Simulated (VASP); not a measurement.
## HCl (Imm2): band edges, masses and strain

Aim: the gap of HCl, the masses at its band edges and their response to strain. The start is a computed cell from the Materials Project.

Main program and level: VASP 6.6.1; PBEsol; plane waves and PAW (H, Cl), in the first sound run; inputs show where later runs differ.

## Step 1: Starting point

The structure is orthorhombic, space group Imm2 (No. 44). The conventional cell has a = 4.251 Å, b = 5.748 Å, c = 4.344 Å, α = 90.00°, β = 90.00°, γ = 90.00°. Nearest to H lie 1 Cl at 1.28 Å. Nearest to Cl lie 1 H at 1.28 Å. Farther neighbours and most contacts between anions are not listed.

## Step 2: Relaxation of the atoms

The cell is kept as given; the atoms are relaxed first, so that no residual force shifts the band edges.

INCAR reads:

```
SYSTEM = HCl
PREC = Accurate
ENCUT = 400
EDIFF = 1E-06
NELM = 100
ISMEAR = 0
SIGMA = 0.02
LREAL = .FALSE.
ALGO = Normal
GGA = PS
NBANDS = 10
LORBIT = 11
LWAVE = .FALSE.
LCHARG = .FALSE.
KPAR = 4
IBRION = 2
NSW = 40
ISIF = 2
EDIFFG = -0.005
```

POSCAR reads:

```
HCl
1.0
   -2.1253690000      2.8741810000      2.1719040000
    2.1253690000     -2.8741810000      2.1719040000
    2.1253690000      2.8741810000     -2.1719040000
H Cl
1 1
Direct
    0.6865240000      0.6865240000      0.0000000000
    0.9814760000      0.9814760000      0.0000000000
```

KPOINTS reads:

```
Automatic mesh
0
Gamma
10 10 10
0 0 0
```

PAW data sets: H and Cl (PBE family, release 64).

On the command line:

```bash
> mpirun -np 4 vasp_std
```

The log of the run:

```text
[banner, memory and clock lines left out]
running    4 mpi-ranks, on    1 nodes
 distrk:  each k-point on    1 cores,    4 groups
 distr:  one band on    1 cores,    1 groups

 POSCAR found type information on POSCAR H Cl
 POSCAR found :  2 types and       2 ions
|                                                                             |
|               ----> ADVICE to this user running VASP <----                  |
|                                                                             |
|     You enforced a specific xc type in the INCAR file but a different       |
|     [... a line on the potential file left out ...]
|     I HOPE YOU KNOW WHAT YOU ARE DOING!                                     |
|                                                                             |

 LDA part: xc-table for (Slater+PW92), standard interpolation
 POSCAR, INCAR and KPOINTS ok, starting setup
 FFT: planning ... GRIDC
 FFT: planning ... GRID_SOFT
 FFT: planning ... GRID
 WAVECAR not read
 entering main loop
       N       E                     dE             d eps       ncg     rms          rms(c)
DAV:   1     0.235314355893E+02    0.23531E+02   -0.27170E+03  3436   0.493E+02
DAV:   2    -0.457115290820E+01   -0.28103E+02   -0.27298E+02  4220   0.101E+02
DAV:   3    -0.631719390214E+01   -0.17460E+01   -0.17444E+01  4194   0.265E+01
DAV:   4    -0.632907985252E+01   -0.11886E-01   -0.11884E-01  4370   0.259E+00
DAV:   5    -0.632918024560E+01   -0.10039E-03   -0.10039E-03  4498   0.217E-01    0.750E+00
DAV:   6    -0.618622294162E+01    0.14296E+00   -0.22584E-01  3906   0.229E+00    0.423E+00
DAV:   7    -0.615765614609E+01    0.28567E-01   -0.12855E-01  4014   0.183E+00    0.110E+00
DAV:   8    -0.615898364745E+01   -0.13275E-02   -0.95217E-03  3806   0.612E-01    0.187E-01
DAV:   9    -0.615920740870E+01   -0.22376E-03   -0.43441E-04  4082   0.146E-01    0.850E-02
DAV:  10    -0.615944718273E+01   -0.23977E-03   -0.18640E-04  3750   0.863E-02    0.236E-02
DAV:  11    -0.615945765799E+01   -0.10475E-04   -0.92663E-06  4436   0.190E-02    0.271E-02
DAV:  12    -0.615946068833E+01   -0.30303E-05   -0.24388E-06  3786   0.102E-02    0.441E-03
DAV:  13    -0.615946105099E+01   -0.36266E-06   -0.58219E-07  3998   0.441E-03
   1 F= -.61594611E+01 E0= -.61594611E+01  d E =-.615946E+01
 curvature:   0.00 expect dE= 0.000E+00 dE for cont linesearch  0.000E+00
 trial: gam= 0.00000 g(F)=  0.777E-02 g(S)=  0.000E+00 ort = 0.000E+00 (trialstep = 0.100E+01)
 search vector abs. value=  0.777E-02
 bond charge predicted
       N       E                     dE             d eps       ncg     rms          rms(c)
DAV:   1    -0.615539588241E+01    0.40648E-02   -0.49996E-01  3424   0.415E+00    0.659E-01
DAV:   2    -0.615646593802E+01   -0.10701E-02   -0.17855E-02  3598   0.108E+00    0.151E-01
DAV:   3    -0.615625200785E+01    0.21393E-03   -0.59714E-04  4134   0.168E-01    0.851E-02
DAV:   4    -0.615622569319E+01    0.26315E-04   -0.22363E-04  3808   0.974E-02    0.317E-02
DAV:   5    -0.615622462064E+01    0.10726E-05   -0.32802E-05  3788   0.357E-02    0.294E-02
DAV:   6    -0.615622443694E+01    0.18369E-06   -0.21250E-06  3750   0.113E-02
   2 F= -.61562244E+01 E0= -.61562244E+01  d E =0.323661E-02
 trial-energy change:    0.003237  1 .order    0.002964   -0.007770    0.013699
 step:   0.3447(harm=  0.3619)  dis= 0.00472  next Energy=    -6.160789 (dE=-0.133E-02)
 bond charge predicted
       N       E                     dE             d eps       ncg     rms          rms(c)
DAV:   1    -0.616040246084E+01   -0.41778E-02   -0.21357E-01  3422   0.269E+00    0.453E-01
DAV:   2    -0.616088937453E+01   -0.48691E-03   -0.78615E-03  3586   0.716E-01    0.968E-02
DAV:   3    -0.616079804766E+01    0.91327E-04   -0.24939E-04  4144   0.110E-01    0.545E-02
DAV:   4    -0.616078765384E+01    0.10394E-04   -0.10079E-04  3786   0.653E-02    0.190E-02
DAV:   5    -0.616078799621E+01   -0.34237E-06   -0.15297E-05  3784   0.245E-02    0.196E-02
DAV:   6    -0.616078815148E+01   -0.15526E-06   -0.94312E-07  2134   0.756E-03
   3 F= -.61607882E+01 E0= -.61607882E+01  d E =-.132710E-02
 curvature:  -0.18 expect dE=-0.205E-09 dE for cont linesearch -0.205E-09
 trial: gam= 0.00000 g(F)=  0.113E-08 g(S)=  0.000E+00 ort =-0.297E-05 (trialstep = 0.869E+00)
 search vector abs. value=  0.123E-08
 reached required accuracy - stopping structural energy minimisation
```

Wall time 22 s (4 MPI ranks of AMD EPYC 7R43, shared host); peak memory 0.65 GiB.

The logs omit lines about the potential files and the build; timing stands in the text.

OUTCAR, selected parts (step 2):

```text
ion  position               nearest neighbor table
   1  0.687  0.687  0.000-   2 1.28
   2  0.981  0.981  0.000-   1 1.28

  LATTYP: Found a body centered orthorhombic cell.
 ALAT       =     4.2507380000
 B/A-ratio  =     1.0218950215
 C/A-ratio  =     1.3523209382

 Subroutine GETGRP returns: Found  4 space group operations
 (whereof  4 operations were pure point group operations)

The static configuration has the point symmetry C_2v.

 Found    171 irreducible k-points:

   k-points           NKPTS =    171   k-points in BZ     NKDIM =    171   number of bands    NBANDS=     10

   dimension x,y,z NGX =    28 NGY =   28 NGZ =   28
   dimension x,y,z NGXF=    56 NGYF=   56 NGZF=   56

   ENCUT  =  400.0 eV  29.40 Ry    5.42 a.u.   6.82  6.82  6.82*2*pi/ulx,y,z

   NELECT =       8.0000    total number of electrons

 k-points in reciprocal lattice and weights: Automatic mesh
   0.00000000  0.00000000  0.00000000       0.001
   0.10000000  0.00000000 -0.00000000       0.004
   0.20000000  0.00000000 -0.00000000       0.004
   0.30000000  0.00000000 -0.00000000       0.004
   0.40000000  0.00000000 -0.00000000       0.004
   0.50000000  0.00000000  0.00000000       0.002
   0.00000000  0.10000000 -0.00000000       0.004
   0.10000000  0.10000000 -0.00000000       0.008
   0.20000000  0.10000000 -0.00000000       0.008
[...]
-0.40000000 -0.40000000  0.40000000       0.002
   0.50000000  0.50000000  0.50000000       0.001

 average (electrostatic) potential at core
       1 -40.3228       2 -97.4224

 E-fermi :  -3.7181

 k-point     1 :       0.0000    0.0000    0.0000
  band No.  band energies     occupation
      1     -17.5380      2.00000
      2      -7.5771      2.00000
      3      -3.8713      2.00000
      4      -3.8617      2.00000
      5       1.2242      0.00000
      6       4.9093      0.00000
      7       7.9849      0.00000
      8       8.8810      0.00000
      9       9.7121      0.00000
    ...

 k-point     2 :       0.1000    0.0000   -0.0000
  band No.  band energies     occupation
      1     -17.5238      2.00000
      2      -7.6501      2.00000
      3      -3.9222      2.00000
      4      -3.8758      2.00000
      5       1.4707      0.00000
      6       4.9439      0.00000
      7       7.8040      0.00000
      8       8.9064      0.00000
      9       9.5724      0.00000
    ...

 k-point     3 :       0.2000    0.0000   -0.0000
  band No.  band energies     occupation
      1     -17.4858      2.00000
      2      -7.8360      2.00000
      3      -4.0406      2.00000
      4      -3.9121      2.00000
      5       2.1474      0.00000
      6       4.9832      0.00000
      7       7.5370      0.00000
      8       8.5751      0.00000
      9       9.7264      0.00000
    ...

  Total       -0.0908902     -0.1819469     -0.0028409      0.0000000      0.0000000      0.0000000
  in kB       -2.7439659     -5.4929560     -0.0857656      0.0000000      0.0000000      0.0000000
  external PRESSURE =      -2.7742292 kB  Pullay stress =       0.0000000 kB

  energy-cutoff  :      400.00
  volume of cell :       53.07
      direct lattice vectors                 reciprocal lattice vectors
    -2.125369000  2.874181000  2.171904000     0.000000000  0.173962600  0.230212753
     2.125369000 -2.874181000  2.171904000     0.235253267  0.000000000  0.230212753
     2.125369000  2.874181000 -2.171904000     0.235253267  0.173962600  0.000000000

 POSITION                                       TOTAL-FORCE (eV/Angst)
 -----------------------------------------------------------------------------------
      0.00000      0.00000      2.97741        -0.000000     -0.000000      0.000108
      0.00000      0.00000      4.26806         0.000000      0.000000     -0.000108
 -----------------------------------------------------------------------------------
    total drift:                               -0.000002     -0.000002     -0.000470

  FREE ENERGIE OF THE ION-ELECTRON SYSTEM (eV)
  ---------------------------------------------------
  free  energy   TOTEN  =        -6.1607881515 eV

  energy  without entropy=       -6.1607881515  energy(sigma->0) =       -6.16078815

 reached required accuracy - stopping structural energy minimisation

 total charge
# of ion       s       p       d       tot
------------------------------------------
    1        0.530   0.049   0.000   0.580
    2        1.587   3.541   0.000   5.128
--------------------------------------------------
tot          2.117   3.590   0.000   5.707

[... 3 further parts left out ...]
```

CONTCAR:

```
HCl
   1.00000000000000
    -2.1253690000000001    2.8741810000000001    2.1719040000000001
     2.1253690000000001   -2.8741810000000001    2.1719040000000001
     2.1253690000000001    2.8741810000000001   -2.1719040000000001
  H               Cl
     1     1
Direct
     0.6854374479626142    0.6854374479626142    0.0000000000000000
     0.9825625520373851    0.9825625520373851    0.0000000000000000
```

The gap is read on the k-mesh alone, so it is an upper bound where the band edges lie off the mesh. The PAW data sets were made with PBE, which is usual practice but a small mismatch for other functionals. The run keeps the 4 symmetry operations of its start, so it cannot find a distortion of lower symmetry.

Step by step:

| step | energy less that of the first step (eV) | largest force (eV/Å) |
| --- | --- | --- |
| 1 | 0.0000 | 0.2838 |
| 2 | 0.0032 | 0.5003 |
| 3 | -0.0013 | 0.0001 |

This step gave:

| Quantity | Value |
| --- | --- |
| SCF cycles | 25 |
| electrons | 8 |
| bands | 10 |
| irreducible k-points | 171 |
| symmetry operations | 4 |
| free energy (TOTEN) | -6.161 eV |
| Fermi energy | -3.718 eV |
| pressure | -0.2774 GPa |
| metallic | no |
| valence top at k | 0, 0, 0 |
| conduction bottom at k | 0, 0, 0 |
| least direct gap at k | 0, 0, 0 |
| gap on the k-mesh | 5.086 eV |
| least direct gap on the k-mesh | 5.086 eV |

The relaxation ends 0.7 meV an atom lower, with a largest force of 1.1e-4 eV/Å.

(Part 1 of 10 ends here.)

[Lines on the potential files, build, host, timing and source positions are cut from VASP's logs without a mark.]

[Logs are printed without paths, hosts, clocks, repeated set-up lines and the standing remarks that a program may print on its own settings, such as how far it seeks lower states.]

[Hosts, paths, dates, database ids (printed as entryN), source tags and the programs' standing remarks are cut or masked in the printed files.]

[In band tables of VASP the shares of atoms and orbitals are scaled to a sum of 1 inside the atoms' spheres.]

[Gaps and slopes under strain along one axis are those of the sampled path and mesh points; where strain splits equal valleys, another of them can be the edge.]
